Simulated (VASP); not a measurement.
## Lattice of NiS2 (Vaesite) across functionals and dispersion corrections

How close do the usual functionals, with and without dispersion, come to the cell of NiS2 (Vaesite)? The levels: LDA, PBEsol, r2SCAN, r2SCAN + rVV10 and SCAN. The start is a cell from a database of measured crystal structures.

Main program and level: VASP 6.6.1; LDA, spin-polarised from a ferromagnetic start; plane waves and PAW (Ni, S), in the first sound run; inputs show where later runs differ.

The experiments to compare with:

“Atomic Diffusion in the Surface State of Mott Insulator NiS2” (2015, arxiv:1508.05020) reports for NiS2, pyrite, by powder x-ray diffraction (tellurium-flux-grown single crystals): lattice constant a (cubic lattice constant) 5.6893 ± 0.0005 Å [measurement temperature not stated; crystals grown from tellurium flux].

**1. Set-up**

Before any relaxation, the start is as follows. Symmetry: Pa-3, No. 205, cubic system. Conventional cell: a = 5.687 Å, b = 5.687 Å, c = 5.687 Å, α = 90.00°, β = 90.00°, γ = 90.00°. Ni has 6 S at 2.40 Å nearest. S has 1 S at 2.06 Å and 3 Ni at 2.40 Å nearest. Farther neighbours and most contacts between anions are not listed.

**2. Relaxation with LDA**

The start need not lie at this functional's minimum. ISIF = 3 frees volume, shape and positions, and EDIFFG sets the threshold on forces and stress at which the search stops. LDA, the lowest rung, knows the local density alone.

INCAR

```
SYSTEM = NiS2
PREC = Accurate
ENCUT = 520
EDIFF = 1E-06
NELM = 100
ISMEAR = -1
SIGMA = 0.05
LREAL = .FALSE.
ALGO = Normal
GGA = CA
NBANDS = 65
ISPIN = 2
MAGMOM = 1 1 1 1 0 0 0 0 0 0 0 0
LASPH = .TRUE.
LMAXMIX = 4
LORBIT = 11
LWAVE = .FALSE.
LCHARG = .FALSE.
KPAR = 8
IBRION = 2
NSW = 60
ISIF = 3
EDIFFG = -0.01
```

POSCAR

```
NiS2
1.0
    5.6873000000      0.0000000000      0.0000000000
    0.0000000000      5.6873000000      0.0000000000
    0.0000000000      0.0000000000      5.6873000000
Ni S
4 8
Direct
    0.0000000000      0.0000000000      0.0000000000
    0.5000000000      0.0000000000      0.5000000000
    0.5000000000      0.5000000000      0.0000000000
    0.0000000000      0.5000000000      0.5000000000
    0.3955000000      0.3955000000      0.3955000000
    0.1045000000      0.6045000000      0.8955000000
    0.8955000000      0.1045000000      0.6045000000
    0.6045000000      0.8955000000      0.1045000000
    0.6045000000      0.6045000000      0.6045000000
    0.8955000000      0.3955000000      0.1045000000
    0.1045000000      0.8955000000      0.3955000000
    0.3955000000      0.1045000000      0.8955000000
```

KPOINTS

```
Automatic mesh
0
Gamma
4 4 4
0 0 0
```

PAW data sets: Ni and S (PBE family, release 64).

Launch:

```
> mpirun -np 8 vasp_std
```

The log of the run:

```text
[banner, memory and clock lines left out]
running    8 mpi-ranks, on    1 nodes
 distrk:  each k-point on    1 cores,    8 groups
 distr:  one band on    1 cores,    1 groups

 POSCAR found type information on POSCAR NiS
 POSCAR found :  2 types and      12 ions
|                                                                             |
|           W    W    AA    RRRRR   N    N  II  N    N   GGGG   !!!           |
|           W    W   A  A   R    R  NN   N  II  NN   N  G    G  !!!           |
|           W    W  A    A  R    R  N N  N  II  N N  N  G       !!!           |
|           W WW W  AAAAAA  RRRRR   N  N N  II  N  N N  G  GGG   !            |
|           WW  WW  A    A  R   R   N   NN  II  N   NN  G    G                |
|           W    W  A    A  R    R  N    N  II  N    N   GGGG   !!!           |
|                                                                             |
|     For optimal performance we recommend to set                             |
|       NCORE = 2 up to number-of-cores-per-socket                            |
|     NCORE specifies how many cores store one orbital (NPAR=cpu/NCORE).      |
|     This setting can greatly improve the performance of VASP for DFT.       |
|     The default, NCORE=1 might be grossly inefficient on modern             |
|     multi-core architectures or massively parallel machines. Do your        |
|     Unfortunately you need to use the default for GW and RPA                |
|     calculations (for HF NCORE is supported but not extensively tested      |
|     yet).                                                                   |
|                                                                             |

|                                                                             |
|               ----> ADVICE to this user running VASP <----                  |
|                                                                             |
|     You enforced a specific xc type in the INCAR file but a different       |
|     [... a line on the potential file left out ...]
|     I HOPE YOU KNOW WHAT YOU ARE DOING!                                     |
|                                                                             |

 LDA part: xc-table for (Slater(with rela. corr.)+CA(PZ))
 , standard interpolation
 POSCAR, INCAR and KPOINTS ok, starting setup
 FFT: planning ... GRIDC
 FFT: planning ... GRID_SOFT
 FFT: planning ... GRID
 WAVECAR not read
 entering main loop
       N       E                     dE             d eps       ncg     rms          rms(c)
DAV:   1     0.771875157217E+03    0.77188E+03   -0.36365E+04  2860   0.143E+03
DAV:   2     0.397546208599E+02   -0.73212E+03   -0.68663E+03  2869   0.361E+02
DAV:   3    -0.662270016883E+02   -0.10598E+03   -0.99705E+02  3377   0.142E+02
DAV:   4    -0.728125466829E+02   -0.65855E+01   -0.64531E+01  3472   0.347E+01
DAV:   5    -0.730682305343E+02   -0.25568E+00   -0.25508E+00  3872   0.701E+00    0.374E+01
DAV:   6    -0.857578874392E+02   -0.12690E+02   -0.87806E+01  3803   0.109E+02    0.464E+01
DAV:   7    -0.678274027850E+02    0.17930E+02   -0.34262E+01  3598   0.944E+01    0.138E+01
DAV:   8    -0.684980582518E+02   -0.67066E+00   -0.96873E+00  4246   0.244E+01    0.855E+00
DAV:   9    -0.680103017748E+02    0.48776E+00   -0.15656E+00  4018   0.134E+01    0.198E+00
DAV:  10    -0.680152553881E+02   -0.49536E-02   -0.90128E-02  3470   0.122E+00    0.946E-01
DAV:  11    -0.680131341411E+02    0.21212E-02   -0.13665E-02  3761   0.743E-01    0.456E-01
DAV:  12    -0.680132169812E+02   -0.82840E-04   -0.18703E-03  4068   0.329E-01    0.186E-01
DAV:  13    -0.680133116325E+02   -0.94651E-04   -0.30667E-04  3827   0.118E-01    0.110E-01
DAV:  14    -0.680133148739E+02   -0.32414E-05   -0.11416E-04  4300   0.100E-01    0.876E-02
DAV:  15    -0.680133974037E+02   -0.82530E-04   -0.95613E-05  4202   0.809E-02    0.731E-02
DAV:  16    -0.680134153031E+02   -0.17899E-04   -0.15504E-05  3393   0.224E-02    0.709E-02
DAV:  17    -0.680134860518E+02   -0.70749E-04   -0.36018E-05  3339   0.794E-02    0.623E-02
DAV:  18    -0.680135930216E+02   -0.10697E-03   -0.25987E-04  3665   0.202E-01    0.520E-02
DAV:  19    -0.680136127111E+02   -0.19689E-04   -0.87995E-05  4396   0.581E-02    0.305E-02
DAV:  20    -0.680136192355E+02   -0.65244E-05   -0.73644E-06  3045   0.289E-02    0.332E-02
DAV:  21    -0.680136221106E+02   -0.28751E-05   -0.16306E-05  3479   0.483E-02    0.294E-02
DAV:  22    -0.680136222766E+02   -0.16603E-06   -0.91089E-06  3173   0.221E-02
   1 F= -.68013622E+02 E0= -.67964406E+02  d E =-.680136E+02  mag=     0.0011
 curvature:   0.00 expect dE= 0.000E+00 dE for cont linesearch  0.000E+00
 trial: gam= 0.00000 g(F)=  0.527E-01 g(S)=  0.182E+01 ort = 0.000E+00 (trialstep = 0.100E+01)
 search vector abs. value=  0.188E+01
 bond charge predicted
       N       E                     dE             d eps       ncg     rms          rms(c)
DAV:   1    -0.938976852643E+02   -0.25884E+02   -0.25858E+02  3424   0.128E+02    0.525E+01
DAV:   2    -0.128199587493E+03   -0.34302E+02   -0.37119E+02  3584   0.224E+02    0.779E+01
DAV:   3    -0.720382674059E+02    0.56161E+02   -0.10462E+02  3496   0.139E+02    0.170E+01
DAV:   4    -0.686458113897E+02    0.33925E+01   -0.29836E+01  4174   0.587E+01    0.102E+01
DAV:   5    -0.686145582234E+02    0.31253E-01   -0.68159E+00  3710   0.139E+01    0.652E+00
DAV:   6    -0.686029280740E+02    0.11630E-01   -0.15781E-01  4402   0.295E+00    0.444E+00
DAV:   7    -0.685698685574E+02    0.33060E-01   -0.69269E-02  3160   0.121E+00    0.141E+00
DAV:   8    -0.685598687967E+02    0.99998E-02   -0.13326E-02  4176   0.771E-01    0.794E-01
DAV:   9    -0.685599982868E+02   -0.12949E-03   -0.24638E-03  3286   0.237E-01    0.772E-01
DAV:  10    -0.685592616203E+02    0.73667E-03   -0.16338E-04  4576   0.127E-01    0.665E-01
DAV:  11    -0.685576778064E+02    0.15838E-02   -0.20628E-03  3868   0.618E-01    0.249E-01
DAV:  12    -0.685577626985E+02   -0.84892E-04   -0.66723E-04  3299   0.989E-02    0.258E-01
DAV:  13    -0.685577804288E+02   -0.17730E-04   -0.12520E-05  4072   0.174E-02    0.257E-01
DAV:  14    -0.685577868145E+02   -0.63857E-05   -0.14783E-05  3652   0.370E-02    0.246E-01
DAV:  15    -0.685577613729E+02    0.25442E-04   -0.46545E-06  3233   0.263E-02    0.228E-01
DAV:  16    -0.685577527840E+02    0.85888E-05   -0.47636E-06  2688   0.795E-03    0.212E-01
DAV:  17    -0.685577474128E+02    0.53712E-05   -0.40122E-07  1709   0.290E-03    0.203E-01
DAV:  18    -0.685577023864E+02    0.45026E-04   -0.20224E-05  3946   0.238E-02    0.142E-01
DAV:  19    -0.685576771546E+02    0.25232E-04   -0.26679E-05  3929   0.217E-02    0.812E-02
DAV:  20    -0.685576729324E+02    0.42221E-05   -0.36257E-06  2654   0.855E-03    0.602E-02
DAV:  21    -0.685576694484E+02    0.34840E-05   -0.26506E-06  2294   0.642E-03    0.388E-02
DAV:  22    -0.685576672828E+02    0.21656E-05   -0.44907E-06  2897   0.707E-03    0.992E-03
DAV:  23    -0.685576672386E+02    0.44171E-07   -0.39273E-07  1562   0.288E-03
   2 F= -.68557667E+02 E0= -.68516025E+02  d E =-.544045E+00  mag=     0.0000
[...]
3 F= -.68712762E+02 E0= -.68668753E+02  d E =-.699140E+00  mag=    -0.0000
[...]
4 F= -.68820389E+02 E0= -.68778636E+02  d E =-.107627E+00  mag=    -0.0000
[...]
5 F= -.68820529E+02 E0= -.68778987E+02  d E =-.107766E+00  mag=     0.0000
[...]
6 F= -.68820972E+02 E0= -.68779359E+02  d E =-.443821E-03  mag=    -0.0000
 trial-energy change:   -0.000444  1 .order   -0.000395   -0.003413    0.002623
 step:   0.5473(harm=  0.5361)  dis= 0.00006  next Energy=   -68.821523 (dE=-0.995E-03)
 bond charge predicted
       N       E                     dE             d eps       ncg     rms          rms(c)
DAV:   1    -0.688287056179E+02   -0.77336E-02   -0.79354E-02  3424   0.243E+00    0.800E-01
DAV:   2    -0.688377893189E+02   -0.90837E-02   -0.78136E-02  3482   0.400E+00    0.104E+00
DAV:   3    -0.688218677642E+02    0.15922E-01   -0.31848E-02  3474   0.285E+00    0.187E-01
DAV:   4    -0.688215821598E+02    0.28560E-03   -0.28050E-03  3034   0.188E-01    0.824E-02
DAV:   5    -0.688215073210E+02    0.74839E-04   -0.12938E-04  3856   0.141E-01    0.349E-02
DAV:   6    -0.688215051261E+02    0.21950E-05   -0.64366E-05  3136   0.303E-02    0.198E-02
DAV:   7    -0.688215040443E+02    0.10817E-05   -0.31133E-06  2364   0.239E-02    0.121E-02
DAV:   8    -0.688215022917E+02    0.17526E-05   -0.37625E-06  2808   0.163E-02    0.306E-03
DAV:   9    -0.688215022643E+02    0.27468E-07   -0.87523E-07  1750   0.511E-03
   7 F= -.68821502E+02 E0= -.68779923E+02  d E =-.973675E-03  mag=    -0.0000
 curvature:  -0.28 expect dE=-0.912E-06 dE for cont linesearch -0.366E-06
 trial: gam= 0.00000 g(F)=  0.208E-05 g(S)=  0.118E-05 ort =-0.701E-04 (trialstep = 0.868E+00)
 search vector abs. value=  0.326E-05
 reached required accuracy - stopping structural energy minimisation
```

It took 3.9 min on 8 MPI ranks of Intel Xeon 6975P-C (Granite Rapids), shared host; peak memory 3.1 GiB.

The logs omit lines about the potential files and the build; timing stands in the text.

Parts of OUTCAR (step 2):

```text
ion  position               nearest neighbor table
   1  0.000  0.000  0.000-   6 2.40   7 2.40   8 2.40  10 2.40  11 2.40  12 2.40
   2  0.500  0.000  0.500-   5 2.40   7 2.40   8 2.40   9 2.40  11 2.40  12 2.40
   3  0.500  0.500  0.000-   5 2.40   6 2.40   8 2.40   9 2.40  10 2.40  12 2.40
   4  0.000  0.500  0.500-   5 2.40   6 2.40   7 2.40   9 2.40  10 2.40  11 2.40
   5  0.395  0.395  0.395-   9 2.06   3 2.40   4 2.40   2 2.40
   6  0.105  0.605  0.895-  10 2.06   3 2.40   4 2.40   1 2.40
   7  0.895  0.105  0.605-  11 2.06   2 2.40   4 2.40   1 2.40
   8  0.605  0.895  0.105-  12 2.06   2 2.40   3 2.40   1 2.40
   9  0.605  0.605  0.605-   5 2.06   3 2.40   4 2.40   2 2.40
  10  0.895  0.395  0.105-   6 2.06   3 2.40   4 2.40   1 2.40
  11  0.105  0.895  0.395-   7 2.06   2 2.40   4 2.40   1 2.40
  12  0.395  0.105  0.895-   8 2.06   2 2.40   3 2.40   1 2.40

  LATTYP: Found a simple cubic cell.
 ALAT       =     5.6873000000

 Subroutine GETGRP returns: Found 24 space group operations
 (whereof  6 operations were pure point group operations)

The static configuration has the point symmetry S_6 .
 The point group associated with its full space group is T_h .

 Found     11 irreducible k-points:

   k-points           NKPTS =     11   k-points in BZ     NKDIM =     11   number of bands    NBANDS=     65

   dimension x,y,z NGX =    42 NGY =   42 NGZ =   42
   dimension x,y,z NGXF=    84 NGYF=   84 NGZF=   84

   ENCUT  =  520.0 eV  38.22 Ry    6.18 a.u.  10.57 10.57 10.57*2*pi/ulx,y,z

   NELECT =      88.0000    total number of electrons

 k-points in reciprocal lattice and weights: Automatic mesh
   0.00000000  0.00000000  0.00000000       0.016
   0.25000000  0.00000000  0.00000000       0.094
   0.50000000  0.00000000  0.00000000       0.047
   0.25000000  0.25000000  0.00000000       0.188
   0.50000000  0.25000000  0.00000000       0.094
  -0.25000000  0.50000000  0.00000000       0.094
   0.50000000  0.50000000  0.00000000       0.047
   0.25000000  0.25000000  0.25000000       0.125
   0.50000000  0.25000000  0.25000000       0.188
   0.50000000  0.50000000  0.25000000       0.094
   0.50000000  0.50000000  0.50000000       0.016

 average (electrostatic) potential at core
       1 -82.3187       2 -82.3187       3 -82.3187       4 -82.3187       5 -83.9796
       6 -83.9796       7 -83.9796       8 -83.9796       9 -83.9796      10 -83.9796
      11 -83.9796      12 -83.9796

 E-fermi :   9.0416

 spin component 1
 k-point     1 :       0.0000    0.0000    0.0000
  band No.  band energies     occupation
    ...
     39       6.7453      1.00000
     40       6.8620      1.00000
     41       8.2595      1.00000
     42       8.2595      1.00000
     43       8.2595      1.00000
     44       9.3654      0.00154
     45      10.1442      0.00000
     46      10.1442      0.00000
     47      10.1442      0.00000
     48      10.8649      0.00000
    ...

 k-point     2 :       0.2500    0.0000    0.0000
  band No.  band energies     occupation
    ...
     39       6.8793      1.00000
     40       6.9136      1.00000
     41       8.2220      1.00000
     42       8.3242      1.00000
     43       8.3291      1.00000
     44       9.3749      0.00127
     45       9.6630      0.00000
     46       9.8625      0.00000
     47      10.1379      0.00000
     48      10.5109      0.00000
    ...

 k-point     3 :       0.5000    0.0000    0.0000
  band No.  band energies     occupation
    ...
     40       6.9907      1.00000
     41       8.4553      0.99999
     42       8.4553      0.99999
     43       8.7405      0.99758
     44       8.7405      0.99758
     45       9.2694      0.01040
     46       9.2694      0.01040
     47      10.2684      0.00000
     48      10.2684      0.00000
     49      10.8023      0.00000
    ...

 k-point     4 :       0.2500    0.2500    0.0000
  band No.  band energies     occupation
    ...
     39       6.8971      1.00000
     40       6.9533      1.00000
     41       8.2346      1.00000
     42       8.3024      1.00000
     43       8.5266      0.99997
     44       9.2903      0.00686
     45       9.3912      0.00092
     46       9.5371      0.00005
     47       9.8729      0.00000
     48      10.0511      0.00000
    ...

 k-point     5 :       0.5000    0.2500    0.0000
  band No.  band energies     occupation
    ...
     40       7.0237      1.00000
     41       8.3873      1.00000
     42       8.3873      1.00000
     43       8.8510      0.97834
     44       8.8510      0.97834
     45       9.1277      0.15161
     46       9.1277      0.15161
     47       9.8212      0.00000
     48       9.8212      0.00000
     49      10.7993      0.00000
    ...

 k-point     6 :      -0.2500    0.5000    0.0000
  band No.  band energies     occupation
    ...
     40       6.9990      1.00000
     41       8.3706      1.00000
     42       8.3706      1.00000
     43       8.6960      0.99900
     44       8.6960      0.99900
     45       9.1966      0.04311
     46       9.1966      0.04311
     47       9.5884      0.00002
     48       9.5884      0.00002
     49      10.9171      0.00000
    ...

  Total       -0.0098990     -0.0098990     -0.0098990      0.0000000      0.0000000      0.0000000
  in kB       -0.0963919     -0.0963919     -0.0963919      0.0000000      0.0000000      0.0000000
  external PRESSURE =      -0.0963919 kB  Pullay stress =       0.0000000 kB

  energy-cutoff  :      520.00
  volume of cell :      164.54
      direct lattice vectors                 reciprocal lattice vectors
     5.479663038  0.000000000 -0.000000000     0.182492973 -0.000000000 -0.000000000
     0.000000000  5.479663038  0.000000000    -0.000000000  0.182492973 -0.000000000
     0.000000000  0.000000000  5.479663038     0.000000000 -0.000000000  0.182492973

 POSITION                                       TOTAL-FORCE (eV/Angst)
 -----------------------------------------------------------------------------------
      0.00000      0.00000      0.00000        -0.000000     -0.000000     -0.000000
      2.73983      0.00000      2.73983        -0.000000     -0.000000     -0.000000
      2.73983      2.73983      0.00000        -0.000000     -0.000000     -0.000000
      0.00000      2.73983      2.73983        -0.000000     -0.000000     -0.000000
      2.13798      2.13798      2.13798        -0.001341     -0.001341     -0.001341
      0.60186      3.34169      4.87781         0.001341      0.001341     -0.001341
      4.87781      0.60186      3.34169        -0.001341      0.001341      0.001341
      3.34169      4.87781      0.60186         0.001341     -0.001341      0.001341
      3.34169      3.34169      3.34169         0.001341      0.001341      0.001341
      4.87781      2.13798      0.60186        -0.001341     -0.001341      0.001341
      0.60186      4.87781      2.13798         0.001341     -0.001341     -0.001341
      2.13798      0.60186      4.87781        -0.001341      0.001341     -0.001341
 -----------------------------------------------------------------------------------
    total drift:                                0.000000     -0.000000     -0.000000

  FREE ENERGIE OF THE ION-ELECTRON SYSTEM (eV)
  ---------------------------------------------------
  free  energy   TOTEN  =       -68.8215022643 eV

  energy  without entropy=      -68.7383438450  energy(sigma->0) =      -68.77992305

 reached required accuracy - stopping structural energy minimisation

 total charge
# of ion       s       p       d       tot
------------------------------------------
    1        0.441   0.577   8.447   9.465
    2        0.441   0.577   8.447   9.465
    3        0.441   0.577   8.447   9.465
    4        0.441   0.577   8.447   9.465
    5        1.359   2.252   0.000   3.611
    6        1.359   2.252   0.000   3.611
    7        1.359   2.252   0.000   3.611
    8        1.359   2.252   0.000   3.611
    9        1.359   2.252   0.000   3.611
   10        1.359   2.252   0.000   3.611
   11        1.359   2.252   0.000   3.611
   12        1.359   2.252   0.000   3.611
--------------------------------------------------
tot         12.638  20.323  33.789  66.749

 magnetization (x)
# of ion       s       p       d       tot
------------------------------------------
    1        0.000  -0.000  -0.000  -0.000
    2        0.000  -0.000  -0.000  -0.000
    3        0.000  -0.000  -0.000  -0.000
    4        0.000  -0.000  -0.000  -0.000
    5       -0.000  -0.000   0.000  -0.000
    6       -0.000  -0.000   0.000  -0.000
    7       -0.000  -0.000   0.000  -0.000
    8       -0.000  -0.000   0.000  -0.000
    9       -0.000  -0.000   0.000  -0.000
   10       -0.000  -0.000   0.000  -0.000
   11       -0.000  -0.000   0.000  -0.000
   12       -0.000  -0.000   0.000  -0.000
--------------------------------------------------
tot         -0.000  -0.000  -0.000  -0.000

[... 1 further part left out ...]
```

CONTCAR:

```
NiS2
   1.00000000000000
     5.4796630379740146    0.0000000000000000   -0.0000000000000000
     0.0000000000000000    5.4796630379740146    0.0000000000000000
     0.0000000000000000    0.0000000000000000    5.4796630379740146
  Ni              S
     4     8
Direct
     0.0000000000000000    0.0000000000000000    0.0000000000000000
     0.5000000000000000    0.0000000000000000    0.5000000000000000
     0.5000000000000000    0.5000000000000000    0.0000000000000000
     0.0000000000000000    0.5000000000000000    0.5000000000000000
     0.3901655736231218    0.3901655736231218    0.3901655736231218
     0.1098344263768782    0.6098344263768783    0.8901655736231217
     0.8901655736231217    0.1098344263768782    0.6098344263768783
     0.6098344263768783    0.8901655736231217    0.1098344263768782
     0.6098344263768783    0.6098344263768783    0.6098344263768783
     0.8901655736231217    0.3901655736231218    0.1098344263768782
     0.1098344263768782    0.8901655736231217    0.3901655736231218
     0.3901655736231218    0.1098344263768782    0.8901655736231217
```

The moments of the start collapse, so the state is non-magnetic; other starts or orders were not tried. The k-mesh is coarse for a metal. The PAW data sets were made with PBE, though LDA sets exist; this is a small mismatch. After so large a change of volume the plane waves of the start cell no longer fit, so the final stress carries a basis-set error. The run keeps the 24 symmetry operations of its start, so it cannot find a distortion of lower symmetry.

(Continued in part 2 of 4.)

[Lines on the potential files, build, host, timing and source positions are cut from VASP's logs without a mark.]

[Logs are printed without paths, hosts, clocks, repeated set-up lines and the standing remarks that a program may print on its own settings, such as how far it seeks lower states.]

[Hosts, paths, dates, database ids (printed as entryN), source tags and the programs' standing remarks are cut or masked in the printed files.]

[A measured line is paired with the nearest computed mode of its activity, which favours agreement.]

[In band tables of VASP the shares of atoms and orbitals are scaled to a sum of 1 inside the atoms' spheres.]
